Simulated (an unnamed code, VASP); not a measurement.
## Cr2SbP in two plane-wave programs

Aim: how closely do two programs agree when they are given the same cell, functional and k mesh? The cell is invented: As first built, before any earlier steps moved the atoms: it takes the Cr2SbAs structure with some of its atoms replaced by other elements, volume scaled by an estimate. It may not be a known or stable phase. The cell comes out of the VASP series on this material, whose earlier steps may have relaxed, scaled or displaced it; both programs get it as it stands.

Method: plane waves, with VASP 6.6.1 beside it; band structure at r2SCAN with D3(BJ), DFT+U and single point at r2SCAN with D3(BJ), DFT+U, in the unnamed code.

### Step 1. The starting structure

The structure is hexagonal, space group P-6m2 (No. 187). The conventional cell has a = 3.577 Å, b = 3.577 Å, c = 7.117 Å, α = 90.00°, β = 90.00°, γ = 120.00°. Nearest to Sb lie 6 Cr at 2.93 Å. Nearest to Cr lie 3 P at 2.54 Å and 3 Sb at 2.93 Å and 1 Cr at 2.96 Å. Nearest to P lie 6 Cr at 2.54 Å. As first built, before any earlier steps moved the atoms: sites of the Cr2SbAs structure (space group 187) filled with other elements, volume scaled by an estimate. Farther neighbours are not listed.

### Step 2. The unnamed code: band structure, r2SCAN with D3(BJ), DFT+U

The unnamed code runs on its default PAW (the set named soft_2) files.

The same path points are solved in both programs, so levels can be compared one by one.

The input, input.yaml:

```yaml
crystal:
  lattice:
    - [3.5773215348, -3.76e-08, 0.0]
    - [-1.7886603286, 3.0980508534, 0.0]
    - [0.0, 0.0, 7.1173283687]
  atoms:
    - { symbol: Sb, position: [0.0, 0.0, 0.0], spin: -0.176 }
    - { symbol: Cr, position: [0.66666667, 0.33333333, 0.7078437096], spin: 3.981 }
    - { symbol: Cr, position: [0.66666667, 0.33333333, 0.2921562904], spin: 3.981 }
    - { symbol: P, position: [0.33333333, 0.66666667, 0.5], spin: -0.478 }
hamiltonian:
  xc: r2scan
  pseudopotentials: { kind: paw }
  dispersion: d3bj
  hubbard: { sites: [{ species: Cr, l: d, u_eff: 6.2 }] }
magnetization:
  spin_polarized: true
kpoints:
  mp_grid: { grid: [7, 7, 3] }
  band_path:
    path:
      - [0.0, 0.0, 0.0]
      - [0.13333, 0.0, 0.0]
      - [0.3, 0.0, 0.0]
      - [0.46667, 0.0, 0.0]
      - [0.46667, 0.06667, 0.0]
      - [0.41111, 0.17778, 0.0]
      - [0.35556, 0.28889, 0.0]
      - [0.28889, 0.28889, 0.0]
      - [0.17778, 0.17778, 0.0]
      - [0.06667, 0.06667, 0.0]
      - [0.0, 0.0, 0.03333]
      - [0.0, 0.0, 0.2]
      - [0.0, 0.0, 0.36667]
      - [0.0, 0.0, 0.5]
      - [0.16667, 0.0, 0.5]
      - [0.3, 0.0, 0.5]
      - [0.46667, 0.0, 0.5]
      - [0.46667, 0.06667, 0.5]
      - [0.41111, 0.17778, 0.5]
      - [0.35556, 0.28889, 0.5]
      - [0.28889, 0.28889, 0.5]
      - [0.17778, 0.17778, 0.5]
      - [0.06667, 0.06667, 0.5]
      - [0.5, 0.0, 0.46667]
      - [0.5, 0.0, 0.3]
      - [0.5, 0.0, 0.13333]
      - [0.33333, 0.33333, 0.0]
      - [0.33333, 0.33333, 0.16667]
      - [0.33333, 0.33333, 0.33333]
      - [0.33333, 0.33333, 0.5]
    npoints: 1
scf:
  occupations: { method: fermi_dirac, width: 0.05 }
  n_extra_bands: 14
output:
  forces: true
  stress: true
  eigenvalues: true
```

Command:

```bash
dft run input.yaml --threads 2 --pin off --max-ram 4608MiB --backend cpu --events-out ev --progress --plain --runs-dir out
```

Numbers of over 12 decimals in the logs are rounded to 6 here.

What it wrote:

```text
Warning: the atoms were moved onto the symmetric positions of the space group found under crystal.symmetry.tolerance 1.0e-5 (fractional; no operation is sought that the atoms, as they stand in a round, miss by more than twice it, and no atom is moved by as much as it), and the run uses the moved positions. Before a round's move an operation carried an atom to 4.47e-8 Å from where it should land, the largest such dist [...]
Warning: the engine holds no damping parameters fitted to this dispersion correction and functional, so the run takes those fitted to r2scan beside the three-body term, which d3bj leaves out (hamiltonian.dispersion, under Limitations)
Sb: projections on atomic orbitals take those of the free atom [Kr] 4d10 5s2 5p3, of charge +0.00 (hamiltonian.pseudopotentials.projection_atoms); the dataset's partial waves leave at most 3.6e-6 of an orbital's norm unspanned inside its sphere
Cr: projections on atomic orbitals take those of the free atom [Ne] 3s2 3p6 3d5 4s1, of charge +0.00 (hamiltonian.pseudopotentials.projection_atoms); the dataset's partial waves leave at most 7.0e-7 of an orbital's norm unspanned inside its sphere
P: projections on atomic orbitals take those of the free atom [Ne] 3s2 3p3, of charge +0.00 (hamiltonian.pseudopotentials.projection_atoms); the dataset's partial waves leave at most 1.0e-7 of an orbital's norm unspanned inside its sphere
scf.n_extra_bands = 14 over 24 filled bands (N_el = 48.0): the run solves 38 bands
Engine: dft, aarch64-unknown-linux-gnu
Pseudopotentials: kind: paw
Pseudopotential: Sb, paw, valence charge 15, recommended cutoff 500 eV (meta_gga), Sb.paw
Pseudopotential: Cr, paw, valence charge 14, recommended cutoff 500 eV (meta_gga), Cr.paw
Pseudopotential: P, paw, valence charge 5, recommended cutoff 500 eV (meta_gga), P.paw
Functional definition: r2SCAN
  parameter k0 = 0.174
  parameter k1 = 0.065
  parameter a1 = 4.9479
  exchange = r2scan_x(k0 = k0, k1 = k1, a1 = a1)
  correlation = r2scan_c
Crystal: 4 atoms, lattice volume = 78.879 Å³
Basis set: ecut = 500 eV, 2041 PW (Γ), exchange–correlation on 108×108×216 points (64 copies of the dense FFT grid, shifted against one another)
Bands: 38, of which v1, the nominal top of the filled ones, is band 24 counted from 1 (23 counted from 0)
Symmetry: 12 space group operations
Space group: P-6m2 (ITA 187), of the structure as read, at distance tolerance 4.3e-5 Å
Magnetic group: BNS 187.209 (UNI 1439), of the structure as read, at distance tolerance 4.3e-5 Å
k-points: 16 of 147 (time reversal used)
Non-local potential: Sb, projectors of the file, l = 0: 2, l = 1: 2, l = 2: 2, l = 3: 2
Non-local potential: Cr, projectors of the file, l = 0: 3, l = 1: 2, l = 2: 3, l = 3: 1
Non-local potential: P, projectors of the file, l = 0: 2, l = 1: 2, l = 2: 2
PAW form: soft (Blöchl's): semilocal exchange-correlation on the pseudo side does not see the compensation charge
PAW frozen core: Sb, regenerated for the run's functional (the file was generated under x = pbe(κ = 0.804, μ = 0.219515), c = pbe(β = 0.066725))
PAW frozen core: Cr, regenerated for the run's functional (the file was generated under x = pbe(κ = 0.804, μ = 0.219515), c = pbe(β = 0.066725))
PAW frozen core: P, regenerated for the run's functional (the file was generated under x = pbe(κ = 0.804, μ = 0.219515), c = pbe(β = 0.066725))
PAW one-centre angular grid: Sb, 590 points (default); XC on 160 Gauss nodes
PAW one-centre angular grid: Cr, 590 points (default); XC on 160 Gauss nodes
PAW one-centre angular grid: P, 302 points (default); XC on 160 Gauss nodes
Initial density: superposition of atomic densities (chi_scale 0.1, normalization cell)
Starting moments: Σ|m| = 8.616 μB on 4 of 4 sites
Initial wavefunctions: pseudopotential atomic-orbital guess
Functional: x = r2scan, c = r2scan; τ floored in thin density (d = 2e-4 eV/Å³)
SCF iter   1: F=—  HF=-14019.671509 eV  |F-HF|=—  |Δ(HF+E_count)|=         —  Δρ=5.42e-2 (↑5.42e-2 ↓3.15e-2)  dr2=4.55e0  dr2_τ=5.30e-2  dr2_m=7.97e-1  M=7.310 μB ∫|m|=8.800 μB  β_m=1.00  ethr=3.10e-3  ⟨swp⟩=7.5  Hψ=5645  notcnv=0  defer=9
preconditioner: auto → Kerker (q_TF=auto, 2.512 Å⁻¹)  [metal: Δε(μ)=0.042 eV  Ē_g=10.869 eV  σ=0.050 eV  W_gap=0.20  n_scr=22 (ndim 8)  ℏωp=19.6 eV  f_vac=0.000  D(μ)=1.54/eV (n_scr^D=4)]
spin=Collinear: Kerker preconditioning applied to the charge; magnetization (m = ρ↑ − ρ↓) channel mixes plain (no charge-response kernel on spin).
SCF iter   2: F=—  HF=-14020.991198 eV  |F-HF|=—  |Δ(HF+E_count)|=    1.32e0  Δρ=2.26e-2 (↑9.94e-3 ↓2.26e-2)  dr2=1.73e0  dr2_τ=2.64e-3  dr2_m=5.86e-2  M=7.319 μB ∫|m|=9.385 μB  β_m=1.00  ethr=3.10e-3  ⟨swp⟩=3.0  Hψ=2349  notcnv=0  defer=143  κ⁻¹=1.0e0(r=1)
SCF iter   3: F=—  HF=-14020.715639 eV  |F-HF|=—  |Δ(HF+E_count)|=   2.76e-1  Δρ=1.17e-2 (↑1.17e-2 ↓1.01e-2)  dr2=5.02e-1  dr2_τ=3.42e-3  dr2_m=3.85e-2  M=7.311 μB ∫|m|=9.701 μB  β_m=1.00  ethr=3.10e-3  ⟨swp⟩=2.2  Hψ=1516  notcnv=0  defer=144  κ⁻¹=2.7e-2(r=2)
[...]
SCF iter  11: F=—  HF=-14020.767948 eV  |F-HF|=—  |Δ(HF+E_count)|=   1.20e-3  Δρ=5.05e-4 (↑5.05e-4 ↓5.04e-4)  dr2=1.05e-5  dr2_τ=2.94e-6  dr2_m=1.82e-4  M=7.306 μB ∫|m|=9.807 μB  β_m=1.20  ethr=1.16e-7  ⟨swp⟩=2.2  Hψ=1992  notcnv=0  defer=144
Mixer restart at iter 11: flushing history
spin-set hold released at iteration 11 (site moments contracting): the magnetisation degrees of freedom join the quasi-Newton model from the next iteration; the mixer history was flushed
SCF iter  12: F=—  HF=-14020.768941 eV  |F-HF|=—  |Δ(HF+E_count)|=   9.93e-4  Δρ=1.36e-4 (↑1.36e-4 ↓8.10e-5)  dr2=7.33e-5  dr2_τ=9.51e-7  dr2_m=5.10e-6  M=7.306 μB ∫|m|=9.820 μB  β_m=1.20  ethr=2.18e-8  ⟨swp⟩=3.4  Hψ=2250  notcnv=0  defer=144  κ⁻¹=1.0e0(r=1)
SCF iter  13: F=—  HF=-14020.769179 eV  |F-HF|=—  |Δ(HF+E_count)|=   2.38e-4  Δρ=6.97e-5 (↑6.97e-5 ↓6.14e-5)  dr2=5.69e-5  dr2_τ=9.11e-8  dr2_m=3.00e-7  M=7.306 μB ∫|m|=9.823 μB  β_m=1.20  ethr=2.18e-8  ⟨swp⟩=2.5  Hψ=1889  notcnv=0  defer=144  κ⁻¹=6.7e-2(r=2)
SCF iter  14: F=—  HF=-14020.769396 eV  |F-HF|=—  |Δ(HF+E_count)|=   2.17e-4  Δρ=3.40e-5 (↑3.40e-5 ↓3.08e-5)  dr2=8.92e-6  dr2_τ=4.30e-8  dr2_m=2.76e-7  M=7.306 μB ∫|m|=9.826 μB  β_m=1.20  ethr=2.18e-8  ⟨swp⟩=2.5  Hψ=1879  notcnv=0  defer=144  κ⁻¹=7.8e-3(r=3)
SCF iter  15: F=—  HF=-14020.769397 eV  |F-HF|=—  |Δ(HF+E_count)|=   8.09e-7  Δρ=2.00e-5 (↑1.86e-5 ↓2.00e-5)  dr2=3.84e-6  dr2_τ=1.57e-8  dr2_m=2.94e-8  M=7.306 μB ∫|m|=9.826 μB  β_m=1.20  ethr=1.86e-8  ⟨swp⟩=2.0  Hψ=1394  notcnv=0  defer=144  κ⁻¹=2.4e-3(r=4)
SCF iter  16: F=—  HF=-14020.769397 eV  |F-HF|=—  |Δ(HF+E_count)|=   1.83e-7  Δρ=1.53e-5 (↑1.31e-5 ↓1.53e-5)  dr2=1.74e-6  dr2_τ=7.22e-9  dr2_m=3.38e-8  M=7.306 μB ∫|m|=9.826 μB  β_m=1.20  ethr=8.00e-9  ⟨swp⟩=1.1  Hψ=1076  notcnv=0  defer=144  κ⁻¹=1.2e-3(r=5)
SCF iter  17: F=—  HF=-14020.769397 eV  |F-HF|=—  |Δ(HF+E_count)|=   1.21e-7  Δρ=8.08e-6 (↑4.94e-6 ↓8.08e-6)  dr2=1.61e-7  dr2_τ=1.90e-9  dr2_m=9.93e-9  M=7.306 μB ∫|m|=9.826 μB  β_m=1.20  ethr=3.63e-9  ⟨swp⟩=2.3  Hψ=1570  notcnv=0  defer=144  κ⁻¹=2.6e-4(r=6)
SCF iter  18: F=-14020.769397 eV  HF=-14020.769397 eV  |F-HF|=2.28e-8  |Δ(HF+E_count)|=   9.53e-9  Δρ=4.35e-6 (↑4.24e-6 ↓4.35e-6)  dr2=6.25e-8  dr2_τ=1.28e-9  dr2_m=2.96e-10  M=7.306 μB ∫|m|=9.826 μB  ethr=2.08e-10  ⟨swp⟩=12.0  Hψ=5921  notcnv=0
WARN: dispersion: an atom stands within reach of a switch of its C6 between two reference coordination numbers of its element: through that C6 alone, e_disp changes by 0.025 eV or more while the distances to its neighbours run over a stretch of 0.05 Å that contains this geometry (sites counted from 0 in the run's list of atoms or, in a supercell that it derives, in that cell's: here a list of 4) — site 1 (Cr): coordination number 5.931 (about 5.56 to 6.30 with every neighbour 0.05 Å farther or nearer), switch near 6.223 between the references 1.827 (weight 1.00) and 10.619 (weight 0.00), e_disp changing by some 0.12 eV; [rest of the remark cut]
SCF 1 converged in 18 iterations: F = -14020.769397 eV  dr2 = 6.25e-8
  greatest PAW one-centre occupation: 1.002 electrons in one spin orbital (limit 2), on the Cr atom at site 2 (counted from 0), in its partial waves of l = 1
this state was not tested for a lower state beside it, because the mixer in use, unlike msr1, does not test its closes by its own steps (another_mixer; see scf.mixing.algorithm and scf.lower_state_search)
NSCF: frozen V_eff on 30 k-points
SCF converged after 18 iterations
Magnetization: 7.3061 μB (27.6531 up, 20.3469 down)
Absolute magnetization: 9.8301 μB (∫|ρ↑−ρ↓|, with the PAW one-centre terms)
Spin contamination: 1.2112 ħ² per cell (⟨S²⟩ above its minimum at these occupations)
Per-site moments (μB) at R_I (Å): [(-0.271423, 1.208951), (3.823562, 1.047949), (3.823562, 1.047949), (-0.685008, 1.047949)]
Free energy (F): -14020.769397 eV
Harris-Foulkes:  -14020.769397 eV  (|F-HF|=2.28e-8)
Internal energy: -14020.760103 eV  (E = F + TS)
E sigma→0 (E₀):  -14020.764750 eV
Entropy (-TS):   -0.009294 eV (-2.324 meV/atom)
Fermi energy:    10.855872 eV
--- Per-component energies (eV) ---
  E_band       = -675.308943
  E_kinetic    = 966.932615
  E_local      = -5051.571691  (includes V_loc(G=0)·N_el)
  E_nonlocal   = 574.117497
  E_hartree    = 2210.834796
  E_xc         = -457.804553
  E_vxc        = -563.785525  (∫ρ·V_xc dr)
  E_hubbard    = 3.400315  (on-site DFT+U / exact-exchange correction)
  E_vhub       = -23.636001  (the Hubbard potential's part of the band-sum identity)
  E_paw        = -7599.878752  (= ΣΔE_a)
  E_vpaw       = -1034.434552  (= ΣTr[D̂ρ^β])
  E_aug_tail   = 0.000474  (compensation charges beyond the density's cutoff)
  E_vtau       = 35.396084  (kinetic-family band-sum trace: ∫τ·v_τ [+ j·A + Jᵃ·Aᵃ] dr)
  E_ewald      = -4665.670875
  E_disp       = -0.990468  (pairwise vdW)
  E_core_change = -0.129460  (= ΣΔE_core)
  E_smearing   = -0.009294  (= −TS)
  E_closure    = 0.000000  (closes the sum)
  Σ components = -14020.769397   (vs F -14020.769397, Δ=0.00e0)
--- Forces (eV/Å), atoms counted from 1 ---
  atom   1  Sb     0.00000000     0.00000000     0.00000000
  atom   2  Cr     0.00000000     0.00000000    -0.10218873
  atom   3  Cr     0.00000000     0.00000000     0.10218873
  atom   4  P     -0.00000000     0.00000000     0.00000000
  max |Σ_I F_I| component: 6.01e-17 eV/Å
--- Stress (GPa, compression-positive) ---
        2.094153       0.000000       0.000000
        0.000000       2.094153       0.000000
        0.000000       0.000000       4.516955
  P = ⅓ Tr σ = 2.9018 GPa (29.018 kbar)
--- Band table (eV; the first three rows and the last of 32) ---
  k-point 0 ↑: bands = [... 20 lower, 6.8634, 7.0385, 7.0385, 7.6265, 8.1022, 8.1022, 11.2954, 13.4358, ... 10 higher]
  k-point 1 ↑: bands = [... 20 lower, 6.8233, 7.1064, 7.1064, 7.5001, 7.9749, 7.9749, 10.2197, 13.7629, ... 10 higher]
  k-point 2 ↑: bands = [... 20 lower, 6.9638, 6.9910, 7.0915, 7.4349, 8.0885, 8.1282, 11.7586, 11.8945, ... 10 higher]
  k-point 15 ↓: bands = [... 20 lower, 9.4607, 14.7477, 15.3420, 16.0574, 16.9525, 17.3139, 17.4928, 18.1276, ... 10 higher]
Occupation matrices written to <dir>
```

It took 56 s on 2 threads of Arm Neoverse N1, shared host; peak memory 0.58 GiB.

[end of part 1 of 3]

[Lines on the potential files, build, host, timing and source positions are cut from VASP's logs without a mark.]

[Logs are printed without paths, hosts, clocks, repeated set-up lines and the standing remarks that a program may print on its own settings, such as how far it seeks lower states.]

[Hosts, paths, dates, database ids (printed as entryN), source tags and the programs' standing remarks are cut or masked in the printed files.]
